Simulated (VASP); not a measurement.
# SrPb (Cmcm) in VASP: a series of runs, part 3 of 3

VASP 6.6.1. Earlier steps stand in the parts before.

## 5. Single point, PBEsol

This run uses another cell than the first one, of 24.83 Å³/atom.

Input file INCAR:

```
  PREC = Accurate
  ENCUT = 520
  EDIFF = 1E-6
  ISMEAR = 0
  SIGMA = 0.1
  LREAL = False
  LASPH = True
  NELM = 100
  ALGO = Fast
  ISIF = 2
  LWAVE = False
  LCHARG = False
  GGA = PS
  NBANDS = 32
```

Input file KPOINTS:

```
regular mesh
0
Gamma
  10 10 10
```

Input file POSCAR:

```
SrPb
1.0
    2.2310065500     -5.3934685308      0.0000000000
    2.2310065500      5.3934685308      0.0000000000
    0.0000000000      0.0000000000      4.1275628889
Sr Pb
2 2
Direct
    0.8663391462      0.1336608538      0.7500000000
    0.1336608538      0.8663391462      0.2500000000
    0.5911867561      0.4088132439      0.7500000000
    0.4088132439      0.5911867561      0.2500000000
```

Potentials or basis: VASP PAW PBE potentials, release 64 (Sr_sv, Pb_d).

Launch:

```bash
$ cat potpaw_PBE.64/Sr_sv/POTCAR potpaw_PBE.64/Pb_d/POTCAR > POTCAR
$ mpirun -np 1 vasp_std > vasp.out
```

OUTCAR:

```text
PREC = Accurate
   ENCUT = 520
   EDIFF = 1E-6
   ISMEAR = 0
   LREAL = False
   LASPH = True
   NELM = 100
   ISIF = 2
   GGA = PS

 ion  position               nearest neighbor table
   1  0.866  0.134  0.750-   3 2.97   4 3.07   4 3.07   4 3.07   4 3.07   3 3.30   3 3.30   2 3.55
                             2 3.55   2 3.94   2 3.94   2 3.94   2 3.94
   2  0.134  0.866  0.250-   4 2.97   3 3.07   3 3.07   3 3.07   3 3.07   4 3.30   4 3.30   1 3.55
                             1 3.55   1 3.94   1 3.94   1 3.94   1 3.94
   3  0.591  0.409  0.750-   4 2.85   4 2.85   1 2.97   2 3.07   2 3.07   2 3.07   2 3.07   1 3.30
                             1 3.30
   4  0.409  0.591  0.250-   3 2.85   3 2.85   2 2.97   1 3.07   1 3.07   1 3.07   1 3.07   2 3.30
                             2 3.30

  LATTYP: Found a base centered orthorhombic cell.
 ALAT       =     4.4620131000
 B/A-ratio  =     2.4175045702
 C/A-ratio  =     0.9250449957

  Lattice vectors:

 A1 = (   2.2310065500,  -5.3934685308,   0.0000000000)
 A2 = (   2.2310065500,   5.3934685308,   0.0000000000)
 A3 = (   0.0000000000,   0.0000000000,   4.1275628889)

Analysis of symmetry for initial positions (statically):
=====================================================================
 Subroutine PRICEL returns:
 Original cell was already a primitive cell.

 Routine SETGRP: Setting up the symmetry group for a
 base centered orthorhombic supercell.

 Subroutine GETGRP returns: Found  8 space group operations
 (whereof  4 operations were pure point group operations)
 out of a pool of  8 trial point group operations.

The static configuration has the point symmetry C_2h.
 The point group associated with its full space group is D_2h.

Analysis of symmetry for dynamics (positions and initial velocities):
=====================================================================
 Subroutine PRICEL returns:
 Original cell was already a primitive cell.

 Routine SETGRP: Setting up the symmetry group for a
[... 131 lines left out ...]
     AMIX_MAG =   1.60;   BMIX_MAG =  1.00
  volume/ion in A,a.u.               =      24.83       167.58
  Fermi-wavevector in a.u.,A,eV,Ry     =   1.284668  2.427671 22.454684  1.650373
  Thomas-Fermi vector in A             =   2.416848
   LORBIT       =      0    0 simple, 1 ext, 2 COOP (PROOUT), +10 PAW based schemes
   GGA     = PS    functional components
   LHFCALC =     F    Hartree Fock is set to
   AEXX    =    0.0000 exact exchange contribution
   IVDW    =     0    specifies the selected vdW correction
   LEPSILON=     F    determine dielectric tensor
   LRPA    =     F    only Hartree local field effects (RPA)
 non-spin polarized calculation
 RMM-DIIS sequential band-by-band and
 Gauss-broadening in eV      SIGMA  =   0.10
  energy-cutoff  :      520.00
  volume of cell :       99.33
 maximum number of plane-waves:      2700
 NGX is ok and might be reduce to    48
   NGX = 21   NGY = 21   NGZ = 15

 number of electron      47.9999997 magnetization

 Free energy of the ion-electron system (eV)
  ---------------------------------------------------
  ext. energy  EPLUGINS =         0.00000000
  ---------------------------------------------------
  free energy    TOTEN  =       -11.59552003 eV

  energy without entropy =      -11.58587763  energy(sigma->0) =      -11.59069883

 E-fermi :   7.0137     XC(G=0): -10.7502

 val. band max:        6.9965528505   @ k =   0.5000   0.5000   0.0000
 cond. band min:       7.0162323693   @ k =  -0.4000   0.3000   0.0000
 fundamental gap:      0.0196795187
 Fermi energy:         7.0137361394

 k-point     1 :       0.0000    0.0000    0.0000
  band No.  band energies     occupation
      1     -27.9326      2.00000
      2     -27.8391      2.00000
      3     -10.7508      2.00000
      4     -10.4325      2.00000
      5     -10.4033      2.00000
      6     -10.2026      2.00000
[... 829 lines left out ...]
     31      12.0389      0.00000
     32      12.4299      0.00000

 [... further k-points ...]

------------------------ aborting loop because EDIFF is reached ----------------------------------------

  FORCE on cell =-STRESS in cart. coord.  units (eV):
  Direction    XX          YY          ZZ          XY          YZ          ZX
  --------------------------------------------------------------------------------------
  -------------------------------------------------------------------------------------
  Total       15.6501301     15.5834099     15.6285460      0.0000000      0.0000000      0.0000000
  in kB      252.4270232    251.3508674    252.0788851      0.0000000      0.0000000      0.0000000
  external PRESSURE =     251.9522586 kB  Pullay stress =       0.0000000 kB

 VOLUME and BASIS-vectors are now :
 -----------------------------------------------------------------------------
  energy-cutoff  :      520.00
  volume of cell :       99.33
      direct lattice vectors                 reciprocal lattice vectors
     2.231006550 -5.393468531  0.000000000     0.224114089 -0.092704722  0.000000000
     2.231006550  5.393468531  0.000000000     0.224114089  0.092704722  0.000000000
     0.000000000  0.000000000  4.127562889     0.000000000  0.000000000  0.242273716

 POSITION                                       TOTAL-FORCE (eV/Angst)
 -----------------------------------------------------------------------------------
      2.23101     -3.95168      3.09567         0.000000      0.007153      0.000000
      2.23101      3.95168      1.03189         0.000000     -0.007153      0.000000
      2.23101     -0.98363      3.09567         0.000000      0.002400      0.000000
      2.23101      0.98363      1.03189         0.000000     -0.002400     -0.000000
 -----------------------------------------------------------------------------------
    total drift:                               -0.000000      0.000000      0.000000

  FREE ENERGIE OF THE ION-ELECTRON SYSTEM (eV)
  ---------------------------------------------------
  free  energy   TOTEN  =       -11.5955200250 eV

  energy  without entropy=      -11.5858776330  energy(sigma->0) =      -11.59069883
```

It took 11 min on 1 thread of AMD EPYC 9R45 (Zen 5), shared host; peak memory 0.6 GiB.

What came out:

```
Free energy            : -11.5955 eV
Pressure               : 25.2 GPa
Largest force          : 0.007 eV/Å
Band gap on the k mesh : zero (bands 24 and 25 overlap by 1.24 eV)
```

Forces in eV/Å, atoms in the order of the input:
```
Sr   0.000  0.007  0.000
Sr   0.000 -0.007  0.000
Pb   0.000  0.002  0.000
Pb   0.000 -0.002  0.000
```

Caveat: the cell stands under pressure; the PAW data sets were made with another functional, which shifts forces and pressure a little; spin-orbit coupling is left out, which moves the levels of the heavy elements.

## 6. Single point, PBEsol

This run uses another cell than the first one, of 35.66 Å³/atom.

Input file INCAR:

```
ALGO = Normal ; EDIFF = 1E-6
ENCUT = 500 ; GGA = PS
GGA_COMPAT = F ; ISIF = 2
ISMEAR = 0 ; LASPH = T
LCHARG = F ; LREAL = F
LWAVE = F ; NBANDS = 32
NELM = 120 ; PREC = Accurate
SIGMA = 0.1
```

Input file KPOINTS:

```
k-points
0
Gamma
  4 4 4
```

Input file POSCAR:

```
SrPb
1.0
    2.5090000000     -6.1150000000      0.0000000000
    2.5090000000      6.1150000000      0.0000000000
    0.0000000000      0.0000000000      4.6480000000
Sr Pb
2 2
Direct
    0.8680000000      0.1320000000      0.7500000000
    0.1320000000      0.8680000000      0.2500000000
    0.5780000000      0.4220000000      0.7500000000
    0.4220000000      0.5780000000      0.2500000000
```

Potentials or basis: VASP PAW PBE potentials, release 64 (Sr_sv, Pb_d).

Launch:

```bash
$ cat potpaw_PBE.64/Sr_sv/POTCAR potpaw_PBE.64/Pb_d/POTCAR > POTCAR
$ mpirun -np 1 vasp_std > vasp.out
```

Run time: 1.8 min. Hardware: 1 thread of Intel Xeon 8481C, shared host; peak memory 0.31 GiB.

The run converged. Its results:

```yaml
Free_energy: -13.9292 eV
Pressure: 0.5 GPa
Largest_force: 0.474 eV/Å
Band_gap_on_the_k_mesh: zero (bands 24 and 25 overlap by 0.56 eV)
```

Forces in eV/Å, atoms in the order of the input:
```
Sr   0.000  0.120  0.000
Sr   0.000 -0.120  0.000
Pb   0.000 -0.474  0.000
Pb   0.000  0.474  0.000
```

Stress tensor (GPa, compression positive):
```
-0.32  0.00  0.00
 0.00  0.06  0.00
 0.00  0.00  1.70
```

Levels at points of the mesh, in eV from the Fermi level:
```csv
k point,band 22,band 23,band 24,band 25,band 26,band 27
"(0.00, 0.00, 0.00)",-1.33,-1.09,-0.02,0.84,0.93,1.88
"(0.50, 0.00, 0.00)",-1.93,-1.52,-0.88,0.58,1.19,2.00
"(0.50, 0.50, 0.00)",-1.15,-0.99,-0.90,0.24,1.85,2.00
"(0.00, 0.00, 0.50)",-2.31,-0.95,-0.95,-0.21,-0.21,2.13
"(0.50, 0.00, 0.50)",-2.29,-1.52,-1.52,0.30,0.30,2.90
"(0.50, 0.50, 0.50)",-3.22,-0.70,-0.70,1.05,1.05,2.74
```

Caveat: the PAW data sets were made with another functional, which shifts forces and pressure a little; spin-orbit coupling is left out, which moves the levels of the heavy elements.

## 7. The runs side by side

| cell | k mesh | cutoff (eV) | gap on the mesh (eV) | pressure (GPa) | largest force (eV/Å) |
| --- | --- | --- | --- | --- | --- |
| a = 6.734, b = 6.734, c = 4.694 Å, angles 90.0, 90.0, 135.2°, 4 atoms, atomic positions A | 10 × 10 × 10 | 520 | none | -1.6 | - |
| a = 5.606, b = 5.606, c = 3.212 Å, angles 90.0, 90.0, 127.6°, 4 atoms, atomic positions B | 10 × 10 × 10 | 520 | none | 50.7 | 0.09 |
| a = 5.371, b = 5.371, c = 2.983 Å, angles 90.0, 90.0, 127.2°, 4 atoms, atomic positions C | 10 × 10 × 14 | 520 | none | 91.6 | 0.22 |
| a = 5.837, b = 5.837, c = 4.128 Å, angles 90.0, 90.0, 135.1°, 4 atoms, atomic positions D | 10 × 10 × 10 | 520 | none | 25.2 | 0.01 |
| a = 6.610, b = 6.610, c = 4.648 Å, angles 90.0, 90.0, 135.4°, 4 atoms, atomic positions E | 4 × 4 × 4 | 500 | none | 0.5 | 0.47 |

Alike in all rows: task single point; level PBEsol; potentials or basis VASP PAW PBE potentials, release 64 (Sr_sv, Pb_d); no spin polarisation; smearing gaussian 0.1 eV.

Caveats: the PAW data sets were made with another functional, which shifts forces and pressure a little; spin-orbit coupling is left out, which moves the levels of the heavy elements; the cell stands under pressure (at least some runs).

Absolute energies hang on the potentials; compare differences alone.

The gap in the log of VASP goes by the Fermi energy; the results here count the filled bands.